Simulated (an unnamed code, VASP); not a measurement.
## Cross-check of AlGaAsN between VASP and the unnamed code

Aim: how closely do two programs agree when they are given the same cell, functional and k mesh? The cell is invented: As first built, before any earlier steps moved the atoms (in the runner's words): it takes the AlGaAs2 structure with some of its atoms replaced by other elements, volume scaled by an estimate. It may not be a known or stable phase. The cell is taken from a series of VASP runs on this material, whose earlier steps may have relaxed, scaled or displaced it; both programs get it as it stands.

Calculated with the unnamed code; plane waves, with VASP 6.6.1 beside it; single point at LDA and electric field gradients at LDA.

## Step 1: The structure

The structure is monoclinic, space group Cm (No. 8). Conventional cell: a = 6.130 Å, b = 3.538 Å, c = 6.281 Å, α = 90.00°, β = 109.03°, γ = 90.00°. Nearest to As lie 3 Al at 2.33 Å and 1 Ga at 2.41 Å. Nearest to Ga lie 3 N at 2.11 Å and 1 As at 2.41 Å. Nearest to Al lie 1 N at 1.86 Å and 3 As at 2.33 Å. N has 1 Al at 1.86 Å and 3 Ga at 2.11 Å nearest. As first built, before any earlier steps moved the atoms (in the runner's words): sites of the AlGaAs2 structure (space group 160) filled with other elements, volume scaled by an estimate. Farther neighbours and most contacts between anions are not listed.

## Step 2: VASP: single point, LDA

A single point gives forces, pressure and levels at one fixed geometry, so differences don't come from the geometry; what else differs is listed under the comparison.

Lines of VASP's logs that name or quote its potential files are left out.

Contents of INCAR:

```
SYSTEM = AlGaAsN
PREC = Accurate
ENCUT = 520
EDIFF = 1E-06
NELM = 100
ISMEAR = -5
SIGMA = 0.05
LREAL = .FALSE.
ALGO = Normal
GGA = CA
NBANDS = 27
LORBIT = 11
LWAVE = .FALSE.
LCHARG = .FALSE.
KPAR = 2
NEDOS = 2001
```

Contents of POSCAR:

```
AlGaAsN
1.0
    3.0648779900     -1.7691137800      0.0000000000
    3.0648779900      1.7691137800      0.0000000000
   -2.0475921800      0.0000000000      5.9375192800
As Ga Al N
1 1 1 1
Direct
    0.6232069100      0.6232069100      0.8652367590
    0.4891628690      0.4891628690      0.4597832280
    0.0198310350      0.0198310350      0.0547854700
    0.1254517470      0.1254517470      0.3688255430
```

Contents of KPOINTS:

```
Automatic mesh
0
Gamma
9 9 5
0 0 0
```

PAW data sets: As, Ga_d, Al and N (LDA family, release 64).

Launch:

```bash
$ mpirun -np 2 vasp_std
```

Numbers of over 12 decimals in the logs are rounded to 6 here.

Output:

```text
[banner, memory and clock lines left out]
running    2 mpi-ranks, on    1 nodes
 distrk:  each k-point on    1 cores,    2 groups
 distr:  one band on    1 cores,    1 groups

 POSCAR found type information on POSCAR AsGaAlN
 POSCAR found :  4 types and       4 ions
 LDA part: xc-table for (Slater(with rela. corr.)+CA(PZ))
 , standard interpolation
 POSCAR, INCAR and KPOINTS ok, starting setup
 FFT: planning ... GRIDC
 FFT: planning ... GRID_SOFT
 FFT: planning ... GRID
 WAVECAR not read
 entering main loop
       N       E                     dE             d eps       ncg     rms          rms(c)
DAV:   1     0.177187801162E+03    0.17719E+03   -0.10983E+04  6854   0.122E+03
DAV:   2    -0.133056139108E+01   -0.17852E+03   -0.16240E+03  6826   0.358E+02
DAV:   3    -0.252335486094E+02   -0.23903E+02   -0.23490E+02  7648   0.905E+01
DAV:   4    -0.258934822639E+02   -0.65993E+00   -0.65860E+00  7388   0.160E+01
DAV:   5    -0.259047483279E+02   -0.11266E-01   -0.11263E-01  8013   0.208E+00    0.862E+00
DAV:   6    -0.236127006079E+02    0.22920E+01   -0.80931E+00  9645   0.269E+01    0.419E+00
DAV:   7    -0.234057086285E+02    0.20699E+00   -0.11056E+00  7026   0.608E+00    0.236E+00
DAV:   8    -0.233596500953E+02    0.46059E-01   -0.29361E-01  7395   0.256E+00    0.610E-01
DAV:   9    -0.233527869502E+02    0.68631E-02   -0.34747E-02  6804   0.109E+00    0.383E-01
DAV:  10    -0.233521363984E+02    0.65055E-03   -0.10757E-02  7178   0.473E-01    0.118E-01
DAV:  11    -0.233518701807E+02    0.26622E-03   -0.10241E-03  6730   0.189E-01    0.710E-02
DAV:  12    -0.233518304962E+02    0.39685E-04   -0.43936E-04  7369   0.947E-02    0.463E-02
DAV:  13    -0.233518370989E+02   -0.66027E-05   -0.23443E-04  6765   0.367E-02    0.219E-02
DAV:  14    -0.233518424687E+02   -0.53698E-05   -0.39002E-05  7548   0.317E-02    0.243E-02
DAV:  15    -0.233518328140E+02    0.96547E-05   -0.14482E-04  6298   0.113E-02    0.179E-02
DAV:  16    -0.233518367587E+02   -0.39447E-05   -0.46502E-06  4810   0.670E-03    0.150E-02
DAV:  17    -0.233518386068E+02   -0.18480E-05   -0.67552E-07  3396   0.376E-03    0.128E-02
DAV:  18    -0.233518386290E+02   -0.22224E-07   -0.66598E-08  3249   0.153E-03
   1 F= -.23351839E+02 E0= -.23351839E+02  d E =0.000000E+00
|                                                                             |
|           W    W    AA    RRRRR   N    N  II  N    N   GGGG   !!!           |
|           W    W   A  A   R    R  NN   N  II  NN   N  G    G  !!!           |
|           W    W  A    A  R    R  N N  N  II  N N  N  G       !!!           |
|           W WW W  AAAAAA  RRRRR   N  N N  II  N  N N  G  GGG   !            |
|           WW  WW  A    A  R   R   N   NN  II  N   NN  G    G                |
|           W    W  A    A  R    R  N    N  II  N    N   GGGG   !!!           |
|                                                                             |
|     Tetrahedron method does not include variations of the Fermi             |
|     occupations, so forces and stress will be inaccurate. We suggest        |
|     using a different smearing scheme ISMEAR = 1 or 2 for metals in         |
|     relaxations.                                                            |
|                                                                             |
```

Parts of OUTCAR (step 2):

```text
ion  position               nearest neighbor table
   1  0.623  0.623  0.865-   3 2.33   3 2.33   3 2.33   2 2.41
   2  0.489  0.489  0.460-   4 2.11   4 2.11   4 2.11   1 2.41
   3  0.020  0.020  0.055-   4 1.86   1 2.33   1 2.33   1 2.33
   4  0.125  0.125  0.369-   3 1.86   2 2.11   2 2.11   2 2.11

  LATTYP: Found a base centered monoclinic cell.
 ALAT       =     6.1297559800
 B/A-ratio  =     0.5772216009
 C/A-ratio  =     1.0246193000
 COS(beta)  =    -0.3260151214

 Subroutine GETGRP returns: Found  2 space group operations
 (whereof  2 operations were pure point group operations)

The static configuration has the point symmetry C_1h.

 Found    115 irreducible k-points:

   k-points           NKPTS =    115   k-points in BZ     NKDIM =    115   number of bands    NBANDS=     27

   dimension x,y,z NGX =    28 NGY =   28 NGZ =   48
   dimension x,y,z NGXF=    56 NGYF=   56 NGZF=   96

   ENCUT  =  520.0 eV  38.22 Ry    6.18 a.u.   6.58  6.58 11.68*2*pi/ulx,y,z

   NELECT =      26.0000    total number of electrons

 k-points in reciprocal lattice and weights: Automatic mesh
   0.00000000  0.00000000  0.00000000       0.002
   0.11111111  0.00000000  0.00000000       0.010
   0.22222222 -0.00000000  0.00000000       0.010
   0.33333333  0.00000000  0.00000000       0.010
   0.44444444 -0.00000000  0.00000000       0.010
   0.11111111  0.11111111  0.00000000       0.005
   0.22222222  0.11111111  0.00000000       0.010
   0.33333333  0.11111111  0.00000000       0.010
   0.44444444  0.11111111  0.00000000       0.010
[...]
-0.11111111 -0.22222222  0.40000000       0.010
  -0.11111111 -0.11111111  0.40000000       0.005

 average (electrostatic) potential at core
       1 -51.4514       2 -66.3633       3 -72.4533       4 -63.2441

 E-fermi :   5.9780

 k-point     1 :       0.0000    0.0000    0.0000
  band No.  band energies     occupation
    ...
      9       2.7419      2.00000
     10       2.7420      2.00000
     11       3.8052      2.00000
     12       4.1638      2.00000
     13       6.2646      1.13176
     14       6.2647     -0.75327
     15      10.5374      0.00000
     16      11.1384      0.00000
     17      11.3388      0.00000
     18      11.3433      0.00000
    ...

 k-point     2 :       0.1111    0.0000    0.0000
  band No.  band energies     occupation
    ...
     10       2.6006      2.00000
     11       3.7347      2.00000
     12       4.7964      2.00000
     13       5.3608      2.05001
     14       5.9478      0.92259
     15      10.4715      0.00000
     16      10.7412      0.00000
     17      11.3051      0.00000
     18      11.5582      0.00000
     19      11.9084      0.00000
    ...

 k-point     3 :       0.2222   -0.0000    0.0000
  band No.  band energies     occupation
    ...
      9       0.5178      2.00000
     10       2.2714      2.00000
     11       3.0405      2.00000
     12       3.4118      2.00000
     13       5.3190      2.00000
     14       6.3226     -0.06306
     15       9.5204      0.00000
     16       9.8693      0.00000
     17      11.4060      0.00000
     18      12.0521      0.00000
    ...

  Total        0.0068470     -0.0455510     -0.0348715      0.0000000      0.0000000     -0.0201235
  in kB        0.1703760     -1.1334551     -0.8677163      0.0000000      0.0000000     -0.5007375
  external PRESSURE =      -0.6102651 kB  Pullay stress =       0.0000000 kB

  energy-cutoff  :      520.00
  volume of cell :       64.39
      direct lattice vectors                 reciprocal lattice vectors
     3.064877990 -1.769113780  0.000000000     0.163138631 -0.282627384  0.056259419
     3.064877990  1.769113780  0.000000000     0.163138631  0.282627384  0.056259419
    -2.047592180  0.000000000  5.937519280     0.000000000  0.000000000  0.168420506

 POSITION                                       TOTAL-FORCE (eV/Angst)
 -----------------------------------------------------------------------------------
      2.04845      0.00000      5.13736         0.021515      0.000000     -0.002656
      2.05700      0.00000      2.72997        -0.004009      0.000000      0.018423
      0.00938      0.00000      0.32529        -0.018360      0.000000     -0.021925
      0.01378      0.00000      2.18991         0.000854      0.000000      0.006157
 -----------------------------------------------------------------------------------
    total drift:                               -0.000903      0.000000      0.000713

  FREE ENERGIE OF THE ION-ELECTRON SYSTEM (eV)
  ---------------------------------------------------
  free  energy   TOTEN  =       -23.3518386290 eV

  energy  without entropy=      -23.3518386290  energy(sigma->0) =      -23.35183863

 total charge
# of ion       s       p       d       tot
------------------------------------------
    1        1.211   1.769   0.036   3.016
    2        0.824   0.688  10.048  11.560
    3        0.411   0.456   0.000   0.867
    4        1.238   2.368   0.000   3.606
--------------------------------------------------
tot          3.683   5.282  10.084  19.049

[... 3 further parts left out ...]
```

With tetrahedra the forces and stress of a metal are not exact derivatives of the energy.

## Step 3: unnamed code: single point, LDA

The unnamed code runs on its default PAW (the set named soft_2) files.

The same cell, functional (in two slightly different forms), mesh and smearing now go to the unnamed code, which takes its cutoff from its data sets.

Contents of input.yaml:

```yaml
crystal:
  lattice:
    - [3.06487799, -1.76911378, 0.0]
    - [3.06487799, 1.76911378, 0.0]
    - [-2.04759218, 0.0, 5.93751928]
  atoms:
    - { symbol: As, position: [0.62320691, 0.62320691, 0.865236759] }
    - { symbol: Ga, position: [0.489162869, 0.489162869, 0.459783228] }
    - { symbol: Al, position: [0.019831035, 0.019831035, 0.05478547] }
    - { symbol: "N", position: [0.125451747, 0.125451747, 0.368825543] }
hamiltonian:
  xc: lda
  pseudopotentials: { kind: paw }
kpoints:
  mp_grid: { grid: [9, 9, 5] }
scf:
  occupations: { method: tetrahedron }
output:
  forces: true
  stress: true
```

Launch:

```bash
$ dft run input.yaml --threads 2 --pin off --max-ram 4608MiB --backend cpu --events-out ev --progress --plain --runs-dir out
```

Output:

```text
Warning: output.forces, output.stress, relax.cell or npt_langevin: where a Kohn–Sham band that disperses or a degenerate level is filled in part under the method tetrahedron, the forces or the stress that this run publishes need not agree with its energy (scf.occupations.method in the input reference, under Limitations); prefer a smearing scheme for the forces or the stress
Engine: dft, x86_64-unknown-linux-gnu
Pseudopotentials: kind: paw
Pseudopotential: As, paw, valence charge 15, recommended cutoff 420 eV (normal), As.paw
Pseudopotential: Ga, paw, valence charge 13, recommended cutoff 420 eV (normal), Ga.paw
Pseudopotential: Al, paw, valence charge 3, recommended cutoff 420 eV (normal), Al.paw
Pseudopotential: N, paw, valence charge 5, recommended cutoff 420 eV (normal), N.paw
Functional definition: SPW92
  exchange = slater_x
  correlation = pw_c
Crystal: 4 atoms, lattice volume = 64.388 Å³
Basis set: ecut = 420 eV, 1249 PW (Γ)
Bands: 22, of which v1, the nominal top of the filled ones, is band 18 counted from 1 (17 counted from 0)
Symmetry: 2 space group operations
Space group: Cm (ITA 8), of the structure as read, at distance tolerance 4.0e-5 Å
k-points: 115 of 405 (time reversal used)
Non-local potential: As, projectors of the file, l = 0: 2, l = 1: 2, l = 2: 3, l = 3: 1
Non-local potential: Ga, projectors of the file, l = 0: 2, l = 1: 2, l = 2: 3, l = 3: 1
Non-local potential: Al, projectors of the file, l = 0: 2, l = 1: 2, l = 2: 1
Non-local potential: N, projectors of the file, l = 0: 2, l = 1: 2, l = 2: 1
PAW form: soft (Blöchl's): semilocal exchange-correlation on the pseudo side does not see the compensation charge
PAW frozen core: As, regenerated for the run's functional, and the local potential with it (the file was generated under x = pbe(κ = 0.804, μ = 0.219515), c = pbe(β = 0.066725))
PAW frozen core: Ga, regenerated for the run's functional, and the local potential with it (the file was generated under x = pbe(κ = 0.804, μ = 0.219515), c = pbe(β = 0.066725))
PAW frozen core: Al, regenerated for the run's functional, and the local potential with it (the file was generated under x = pbe(κ = 0.804, μ = 0.219515), c = pbe(β = 0.066725))
PAW frozen core: N, regenerated for the run's functional, and the local potential with it (the file was generated under x = pbe(κ = 0.804, μ = 0.219515), c = pbe(β = 0.066725))
PAW one-centre angular grid: As, 590 points (default); XC on 64 Gauss nodes
PAW one-centre angular grid: Ga, 590 points (default); XC on 64 Gauss nodes
PAW one-centre angular grid: Al, 110 points (default); XC on 64 Gauss nodes
PAW one-centre angular grid: N, 110 points (default); XC on 64 Gauss nodes
Initial density: superposition of atomic densities (neutral atoms: chi_scale 0, normalization atom), corrected by the library's trained network
Initial wavefunctions: pseudopotential atomic-orbital guess
Functional: x = slater, c = lda
SCF iter   1: F=—  HF=-9368.477795 eV  |F-HF|=—  |Δ(HF+E_count)|=         —  Δρ=1.15e-2  dr2=1.08e-1  ethr=1.77e-3  ⟨swp⟩=6.0  Hψ=13034  notcnv=0
preconditioner: auto → Kerker (q_TF=auto, 2.476 Å⁻¹)  [metal: no gap  n_scr=16 (ndim 8)  ℏωp=23.6 eV  f_vac=0.004]
SCF iter   2: F=—  HF=-9368.457116 eV  |F-HF|=—  |Δ(HF+E_count)|=   2.07e-2  Δρ=3.65e-3  dr2=4.64e-3  ethr=3.00e-4  ⟨swp⟩=2.0  Hψ=4185  notcnv=0
SCF iter   3: F=—  HF=-9368.456015 eV  |F-HF|=—  |Δ(HF+E_count)|=   1.10e-3  Δρ=1.88e-3  dr2=1.74e-3  ethr=1.29e-5  ⟨swp⟩=2.0  Hψ=2962  notcnv=0
SCF iter   4: F=—  HF=-9368.455605 eV  |F-HF|=—  |Δ(HF+E_count)|=   4.10e-4  Δρ=2.64e-4  dr2=4.26e-5  ethr=4.85e-6  ⟨swp⟩=2.3  Hψ=3443  notcnv=0
SCF iter   5: F=—  HF=-9368.455581 eV  |F-HF|=—  |Δ(HF+E_count)|=   2.36e-5  Δρ=1.41e-4  dr2=1.34e-5  ethr=1.18e-7  ⟨swp⟩=2.1  Hψ=5067  notcnv=0
SCF iter   6: F=—  HF=-9368.455583 eV  |F-HF|=—  |Δ(HF+E_count)|=   1.57e-6  Δρ=3.59e-5  dr2=1.45e-6  ethr=3.71e-8  ⟨swp⟩=2.1  Hψ=5074  notcnv=0
SCF iter   7: F=—  HF=-9368.455585 eV  |F-HF|=—  |Δ(HF+E_count)|=   2.14e-6  Δρ=2.01e-5  dr2=2.59e-7  ethr=4.02e-9  ⟨swp⟩=2.1  Hψ=4499  notcnv=0
SCF iter   8: F=-9368.455585 eV  HF=-9368.455585 eV  |F-HF|=1.71e-8  |Δ(HF+E_count)|=   3.01e-8  Δρ=5.87e-6  dr2=3.63e-8  ethr=2.78e-10  ⟨swp⟩=4.3  Hψ=9308  notcnv=0
SCF 1 converged in 8 iterations: F = -9368.455585 eV  dr2 = 3.63e-8
  greatest PAW one-centre occupation: 0.999 electrons in one spin orbital (limit 2), on the As atom at site 0 (counted from 0), in its partial waves of l = 2
SCF converged after 8 iterations
Stability not checked: this state was not tested for a lower state beside it, because cold or Methfessel-Paxton smearing, or corrected tetrahedra, fill the levels in a way that the test cannot read (fill_not_monotonic; see scf.lower_state_search)
Free energy (F): -9368.455585 eV
Harris-Foulkes:  -9368.455585 eV  (|F-HF|=1.71e-8)
Internal energy: -9368.455103 eV  (E = F + TS)
E sigma→0 (E₀):  -9368.455585 eV
Entropy (-TS):   -0.000482 eV (-0.120 meV/atom)
Fermi energy:    9.139292 eV
--- Per-component energies (eV) ---
  E_band       = -287.815802
  E_kinetic    = 374.177261
  E_local      = -4143.516373  (includes V_loc(G=0)·N_el)
  E_nonlocal   = -177.711380
  E_hartree    = 2059.822190
  E_xc         = -246.686725
  E_vxc        = -243.688698  (∫ρ·V_xc dr)
  E_paw        = -4231.213889  (= ΣΔE_a)
  E_vpaw       = -216.724564  (= ΣTr[D̂ρ^β])
  E_aug_tail   = -0.000082  (compensation charges beyond the density's cutoff)
  E_ewald      = -3007.265577
  E_core_change = 3.939471  (= ΣΔE_core)
  E_smearing   = -0.000482  (= −TS)
  E_closure    = -0.000000  (closes the sum)
  Σ components = -9368.455585   (vs F -9368.455585, Δ=0.00e0)
--- Forces (eV/Å), atoms counted from 1 ---
  atom   1  As     0.00664829    -0.00000000     0.03585842
  atom   2  Ga    -0.00356423     0.00000000     0.03836903
  atom   3  Al     0.00092002     0.00000000    -0.05964213
  atom   4  N     -0.00400332    -0.00000000    -0.01461101
  max |Σ_I F_I| component: 2.57e-5 eV/Å
--- Stress (GPa, compression-positive) ---
       -0.560470       0.000000       0.003568
        0.000000      -0.591141       0.000000
        0.003568       0.000000      -0.785740
  P = ⅓ Tr σ = -0.6458 GPa (-6.458 kbar)
--- Band table (eV; the first three rows and the last of 115) ---
  k-point 0: bands = [... 14 lower, 5.9013, 6.9627, 7.3096, 9.4252, 9.4265, 13.6812, 14.3064, 14.5079]
  k-point 1: bands = [... 14 lower, 5.9067, 5.9068, 8.2758, 9.3734, 9.3749, 13.2966, 13.7286, 14.5788]
  k-point 2: bands = [... 14 lower, 5.9161, 5.9163, 9.1069, 9.2933, 9.2951, 12.1798, 13.7915, 14.6830]
  k-point 114: bands = [... 14 lower, 4.1484, 4.5830, 5.2861, 6.9184, 10.8151, 11.9946, 12.9524, 13.6095]
```

Run time: 5.3 s. Hardware: 2 threads of Intel Xeon Platinum 8488C (Sapphire Rapids), shared host; peak memory 0.53 GiB.

The column dr2 measures how far the density is from self-consistency, as an energy; F and HF (Harris–Foulkes) agree once it is small.

The run ends at a pressure of -0.65 GPa, with forces up to 0.060 eV/Å.

## Step 4: Side by side

Known differences besides the potentials themselves: the two LDA forms differ slightly; the data sets hold 36 valence electrons in the unnamed code (default PAW (the set named soft_2) files) and 26 in VASP; the cutoff is 420 eV in the unnamed code and 520 eV in VASP; VASP's log shows a relativistic correction to its local exchange, the unnamed code's none. Total energies have different zeros and are not compared.

The two programs side by side:

| quantity | unnamed code | VASP | difference |
| --- | --- | --- | --- |
| pressure (GPa) | -0.65 | -0.06 | -0.58 |
| pressure without the unnamed code's Pulay correction (GPa) | -0.88 | -0.06 | -0.82 |

At this near-relaxed geometry the largest component of a force difference is 39 meV/Å. The unnamed code's pressure holds a Pulay correction of 0.23 GPa; VASP's holds none.

## Step 5: Other set-ups

Further runs change the set-up of one program: the unnamed code's method, potentials or start, or VASP's data sets, cutoff or form of LDA. The table gives the unnamed code less VASP for each quantity, since a change that brings one quantity closer may part another.

| run | r.m.s. force difference (meV/Å) | pressure (GPa) | pressure without the unnamed code's Pulay correction (GPa) |
| --- | --- | --- | --- |
| as above | 19 | -0.58 | -0.82 |
| cores kept as stored | 16 | -0.38 | -0.60 |
| unnamed code's larger PAW set (cutoff 1300 eV) | 23 | -0.57 |  |
| norm-conserving potentials (cutoff 1143 eV) | 35 | -0.90 |  |

Wall times of the further runs, in the table's order: the unnamed code 5.6 s, the unnamed code 50 s and the unnamed code 19 s, on 2 threads of Intel Xeon Platinum 8488C (Sapphire Rapids), shared host.

[end of part 1 of 2]

[Lines on the potential files, build, host, timing and source positions are cut from VASP's logs without a mark.]

[Logs are printed without paths, hosts, clocks, repeated set-up lines and the standing remarks that a program may print on its own settings, such as how far it seeks lower states.]

[Hosts, paths, dates, database ids (printed as entryN), source tags and the programs' standing remarks are cut or masked in the printed files.]
